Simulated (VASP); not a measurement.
# SbPbBrO2 (I4mm) in VASP: single point with PBEsol

Aim: the single point of SbPbBrO2 with PBEsol.

Program: VASP 6.6.1. These are calculated values, not measurements. Logs are shortened: lines on timing, memory, paths and dates and some standing lists are left out, and cuts for length are marked.

## 1. The cell of the first run

It takes space group I4mm (No. 107, tetragonal). Conventional cell: a = 3.899 Å, b = 3.899 Å, c = 13.224 Å, α = 90.00°, β = 90.00°, γ = 90.00°. Within 4.3 Å of Br (site symmetry 4mm) lie 4 Pb at 3.29 Å and 5 Sb at 3.63 to 4.26 Å and 8 O at 3.83 to 3.84 Å and 4 Br at 3.90 Å. O (site symmetry 2mm) has 2 Sb at 2.17 Å and 2 Pb at 2.46 Å and 4 O at 2.76 Å within 2.9 Å. Within 3.3 Å of Pb (site symmetry 4mm) lie 4 O at 2.46 Å and 4 Br at 3.29 Å. Sb (site symmetry 4mm) has 4 O at 2.17 Å within 2.9 Å.

## 2. Single point, PBEsol

Input file INCAR:

```
PREC = Accurate
ENCUT = 520
EDIFF = 1E-7
ISMEAR = 0
SIGMA = 0.05
LREAL = False
LASPH = True
NELM = 80
ALGO = Normal
ISIF = 2
LWAVE = False
LCHARG = False
GGA = PS
NBANDS = 27
```

Input file KPOINTS:

```
Automatic mesh
0
Gamma
  10 10 10
```

Input file POSCAR:

```
SbPbBrO2
1.0
   -1.9494276260      1.9494276260      6.6122045987
    1.9494276260     -1.9494276260      6.6122045987
    1.9494276260      1.9494276260     -6.6122045987
Br O Pb Sb
1 2 1 1
Direct
    1.0033425595      1.0033425595      0.0000000000
    0.7537384568      0.2537384568      0.5000000000
    0.2537384568      0.7537384568      0.5000000000
    0.6397966477      0.6397966477      0.0000000000
    0.3251848792      0.3251848792      0.0000000000
```

Potentials or basis: VASP PAW PBE potentials, release 64 (Br, O, Pb_d, Sb).

The run is started by

```bash
$ cat potpaw_PBE.64/Br/POTCAR potpaw_PBE.64/O/POTCAR potpaw_PBE.64/Pb_d/POTCAR potpaw_PBE.64/Sb/POTCAR > POTCAR
$ mpirun -np 1 vasp_std > vasp.out
```

OUTCAR:

```text
PREC = Accurate
   ENCUT = 520
   EDIFF = 1E-7
   ISMEAR = 0
   LREAL = False
   LASPH = True
   NELM = 80
   ISIF = 2
   GGA = PS

 ion  position               nearest neighbor table
   1  0.003  0.003  0.000-   4 3.29   4 3.29   4 3.29   4 3.29
   2  0.754  0.254  0.500-   5 2.17   5 2.17   4 2.46   4 2.46
   3  0.254  0.754  0.500-   5 2.17   5 2.17   4 2.46   4 2.46
   4  0.640  0.640  0.000-   3 2.46   2 2.46   2 2.46   3 2.46   1 3.29   1 3.29   1 3.29   1 3.29
                             5 3.69   5 3.69   5 3.69   5 3.69
   5  0.325  0.325  0.000-   2 2.17   3 2.17   3 2.17   2 2.17   4 3.69   4 3.69   4 3.69   4 3.69

  LATTYP: Found a body centered tetragonal cell.
 ALAT       =     3.8988552520
 C/A-ratio  =     3.3918697522

  Lattice vectors:

 A1 = (  -1.9494276260,   1.9494276260,   6.6122045987)
 A2 = (   1.9494276260,  -1.9494276260,   6.6122045987)
 A3 = (   1.9494276260,   1.9494276260,  -6.6122045987)

Analysis of symmetry for initial positions (statically):
=====================================================================
 Subroutine PRICEL returns:
 Original cell was already a primitive cell.

 Routine SETGRP: Setting up the symmetry group for a
 body centered tetragonal supercell.

 Subroutine GETGRP returns: Found  8 space group operations
 (whereof  8 operations were pure point group operations)
 out of a pool of 16 trial point group operations.

The static configuration has the point symmetry C_4v.

Analysis of symmetry for dynamics (positions and initial velocities):
=====================================================================
 Subroutine PRICEL returns:
 Original cell was already a primitive cell.

 Routine SETGRP: Setting up the symmetry group for a
 body centered tetragonal supercell.

 Subroutine GETGRP returns: Found  8 space group operations
 (whereof  8 operations were pure point group operations)
 out of a pool of 16 trial point group operations.

The dynamic configuration has the point symmetry C_4v.

 Subroutine INISYM returns: Found  8 space group operations
 (whereof  8 operations are pure point group operations),
 and found     1 'primitive' translations

----------------------------------------------------------------------------------------

                                     Primitive cell

[... 95 lines left out ...]
   NELM   =     80;   NELMIN=  2; NELMDL= -5     # of ELM steps
   EDIFF  = 0.1E-06   stopping-criterion for ELM
   LREAL  =      F    real-space projection
   EDIFFG = 0.1E-05   stopping-criterion for IOM
   NSW    =      0    number of steps for IOM
   IBRION =     -1    ionic relax: 0-MD 1-quasi-New 2-CG
   NFREE  =      0    steps in history (QN), initial steepest desc. (CG)
   ISIF   =      2    stress and relaxation
   ISYM   =      2    0-nonsym 1-usesym 2-fastsym
   POTIM  = 0.5000    time-step for ionic-motion
   TEBEG  =    0.0;   TEEND  =   0.0 temperature during run
   PSTRESS=    0.0 pullay stress
   NELECT =      38.0000    total number of electrons
   NUPDOWN=      -1.0000    fix difference up-down
   EMIN   =  10.00;   EMAX   =-10.00  energy-range for DOS
   EFERMI =   0.00;   METHOD = LEGACY
   ISMEAR =     0;   SIGMA  =   0.05  broadening in eV -4-tet -1-fermi 0-gaus
   EFERMI_NEDOS =   21; number of points for ismear=-14 and -15
   IALGO  =     38    algorithm
   IMIX   =      4    mixing-type and parameters
     AMIX     =   0.40;   BMIX     =  1.00
     AMIX_MAG =   1.60;   BMIX_MAG =  1.00
  volume/ion in A,a.u.               =      20.10       135.66
  Fermi-wavevector in a.u.,A,eV,Ry     =   1.183757  2.236976 19.065578  1.401280
  Thomas-Fermi vector in A             =   2.319985
   LORBIT       =      0    0 simple, 1 ext, 2 COOP (PROOUT), +10 PAW based schemes
   GGA     = PS    functional components
   LHFCALC =     F    Hartree Fock is set to
   AEXX    =    0.0000 exact exchange contribution
   IVDW    =     0    specifies the selected vdW correction
   LEPSILON=     F    determine dielectric tensor
   LRPA    =     F    only Hartree local field effects (RPA)
 non-spin polarized calculation
 Gauss-broadening in eV      SIGMA  =   0.05
  energy-cutoff  :      520.00
  volume of cell :      100.51
 maximum number of plane-waves:      2729
 NGX is ok and might be reduce to    54
   NGX = 27   NGY = 27   NGZ = 27

 number of electron      37.9999999 magnetization

 Free energy of the ion-electron system (eV)
  ---------------------------------------------------
  ext. energy  EPLUGINS =         0.00000000
  ---------------------------------------------------
  free energy    TOTEN  =       -26.84495260 eV

  energy without entropy =      -26.84495260  energy(sigma->0) =      -26.84495260

 E-fermi :   4.6742     XC(G=0): -10.0459

 val. band max:        4.4590647918   @ k =  -0.3000   0.3000   0.3000
 cond. band min:       5.7701590208   @ k =   0.5000   0.5000   0.5000
 fundamental gap:      1.3110942289
 Fermi energy:         4.6742245125

 k-point     1 :       0.0000    0.0000    0.0000
  band No.  band energies     occupation
      1     -14.3690      2.00000
      2     -12.5818      2.00000
      3     -11.0675      2.00000
      4     -11.0675      2.00000
      5     -11.0662      2.00000
      6     -11.0636      2.00000
[... 709 lines left out ...]
     26      12.5357      0.00000
     27      13.7389      0.00000

 [... further k-points ...]

------------------------ aborting loop because EDIFF is reached ----------------------------------------

  FORCE on cell =-STRESS in cart. coord.  units (eV):
  Direction    XX          YY          ZZ          XY          YZ          ZX
  --------------------------------------------------------------------------------------
  -------------------------------------------------------------------------------------
  Total       -1.3224911     -1.3224911     -1.2477032      0.0000000      0.0000000      0.0000000
  in kB      -21.0805936    -21.0805936    -19.8884693      0.0000000      0.0000000      0.0000000
  external PRESSURE =     -20.6832188 kB  Pullay stress =       0.0000000 kB

 VOLUME and BASIS-vectors are now :
 -----------------------------------------------------------------------------
  energy-cutoff  :      520.00
  volume of cell :      100.51
      direct lattice vectors                 reciprocal lattice vectors
    -1.949427626  1.949427626  6.612204599     0.000000000  0.256485541  0.075617745
     1.949427626 -1.949427626  6.612204599     0.256485541  0.000000000  0.075617745
     1.949427626  1.949427626 -6.612204599     0.256485541  0.256485541  0.000000000

 POSITION                                       TOTAL-FORCE (eV/Angst)
 -----------------------------------------------------------------------------------
      0.00000      0.00000      0.04420        -0.000000     -0.000000     -0.000860
     -0.00000      1.94943      3.35554         0.000000      0.000000      0.013164
      1.94943     -0.00000      3.35554        -0.000000     -0.000000      0.013164
      0.00000      0.00000      8.46093         0.000000      0.000000     -0.023264
      0.00000      0.00000      4.30038        -0.000000     -0.000000     -0.002205
 -----------------------------------------------------------------------------------
    total drift:                               -0.000000     -0.000000     -0.000167

  FREE ENERGIE OF THE ION-ELECTRON SYSTEM (eV)
  ---------------------------------------------------
  free  energy   TOTEN  =       -26.8449526020 eV

  energy  without entropy=      -26.8449526020  energy(sigma->0) =      -26.84495260
```

OSZICAR:

```text
N       E                     dE             d eps       ncg     rms          rms(c)
DAV:   1     0.372078090764E+03    0.37208E+03   -0.17423E+04  5508   0.140E+03
DAV:   2     0.149983591392E+02   -0.35708E+03   -0.34035E+03  6146   0.364E+02
DAV:   3    -0.287292106582E+02   -0.43728E+02   -0.42625E+02  7089   0.133E+02
DAV:   4    -0.304051099410E+02   -0.16759E+01   -0.16672E+01  6234   0.289E+01
DAV:   5    -0.304567041924E+02   -0.51594E-01   -0.51583E-01  6693   0.547E+00    0.115E+01
DAV:   6    -0.270871018829E+02    0.33696E+01   -0.14643E+01  7278   0.294E+01    0.616E+00
DAV:   7    -0.268782995072E+02    0.20880E+00   -0.18837E+00  6274   0.996E+00    0.264E+00
DAV:   8    -0.268553608322E+02    0.22939E-01   -0.44088E-01  6479   0.398E+00    0.844E-01
DAV:   9    -0.268444733538E+02    0.10887E-01   -0.40257E-02  7723   0.171E+00    0.318E-01
DAV:  10    -0.268448183891E+02   -0.34504E-03   -0.90533E-03  6541   0.615E-01    0.120E-01
DAV:  11    -0.268449424641E+02   -0.12408E-03   -0.49475E-04  6363   0.149E-01    0.442E-02
DAV:  12    -0.268449526495E+02   -0.10185E-04   -0.61016E-05  7222   0.511E-02    0.112E-02
DAV:  13    -0.268449536706E+02   -0.10211E-05   -0.27231E-05  7637   0.389E-02    0.928E-03
DAV:  14    -0.268449524905E+02    0.11802E-05   -0.59097E-06  7391   0.192E-02    0.297E-03
DAV:  15    -0.268449526022E+02   -0.11174E-06   -0.71815E-07  5817   0.527E-03    0.631E-04
DAV:  16    -0.268449526020E+02    0.17690E-09   -0.48550E-08  3222   0.181E-03
   1 F= -.26844953E+02 E0= -.26844953E+02  d E =-.104651E-11
```

stdout:

```text
POSCAR found type information on POSCAR BrO PbSb
 POSCAR found :  4 types and       5 ions
 scaLAPACK will be used
 -----------------------------------------------------------------------------
|                                                                             |
|                                                                             |
|     You enforced a specific xc type in the INCAR file but a different       |
|     I HOPE YOU KNOW WHAT YOU ARE DOING!                                     |
|                                                                             |
 -----------------------------------------------------------------------------

 LDA part: xc-table for (Slater+PW92), standard interpolation
 POSCAR, INCAR and KPOINTS ok, starting setup
 FFT: planning ... GRIDC
 FFT: planning ... GRID_SOFT
 FFT: planning ... GRID
 WAVECAR not read
 entering main loop
```

Run time: 18 min. Hardware: 1 thread of Intel Xeon 8259CL, shared host; peak memory 0.62 GiB.

What came out:

```yaml
Free_energy: -26.8450 eV
Pressure: -2.1 GPa
Largest_force: 0.023 eV/Å
Band_gap_on_the_k_mesh: 1.31 eV (least direct gap 2.05 eV)
```

Forces on the atoms (eV/Å):
```
Br   0.000  0.000 -0.001
O    0.000  0.000  0.013
O    0.000  0.000  0.013
Pb   0.000  0.000 -0.023
Sb   0.000  0.000 -0.002
```

Caveat: the PAW data sets were made with another functional, which shifts forces and pressure a little; spin-orbit coupling is left out, which moves the levels of the heavy elements.
